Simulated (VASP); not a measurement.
## AlAg: single point with PBEsol

The system is AlAg.

```
Al Ag
1.0
     2.94621    0.00000    0.00000
    -1.47310    2.55149    0.00000
     0.00000    0.00000    4.31803
Al Ag
1 1
Cartesian
  0.0000 0.0000 2.1590
  1.4731 0.8505 0.0000
```

```
Program             : VASP 6.6.1
Task                : single point
Functional          : PBEsol
Potentials or basis : VASP PAW PBE potentials, release 64 (Al, Ag)
Cutoff              : 520 eV
k mesh              : 7 × 7 × 4
Occupations         : fermi-dirac, width 0.1 eV
Spin                : no spin polarisation
```

The pressure is 0.0 GPa. The band gap on the k mesh is zero (bands 7 and 8 overlap by 0.94 eV).

Stress tensor (GPa, compression positive):
```
-0.08  0.00  0.00
 0.00 -0.08  0.00
 0.00  0.00  0.06
```

Levels at points of the mesh, in eV from the Fermi level:
```
           k point  band 5  band 6  band 7  band 8  band 9  band 10
(0.00, 0.00, 0.00)   -5.03   -5.03   -2.63    0.63   10.54    10.54
(0.00, 0.00, 0.50)   -5.75   -5.08   -5.08    7.10   10.26    11.03
```

Run time: 11 s on 1 thread of Intel Xeon 8259CL, on a shared host, peak memory 0.15 GiB.

Caveat: the k points lie up to 0.36 Å⁻¹ apart, too coarse for converged energies and pressures of a metal; the PAW data sets were made with another functional, which shifts forces and pressure a little.
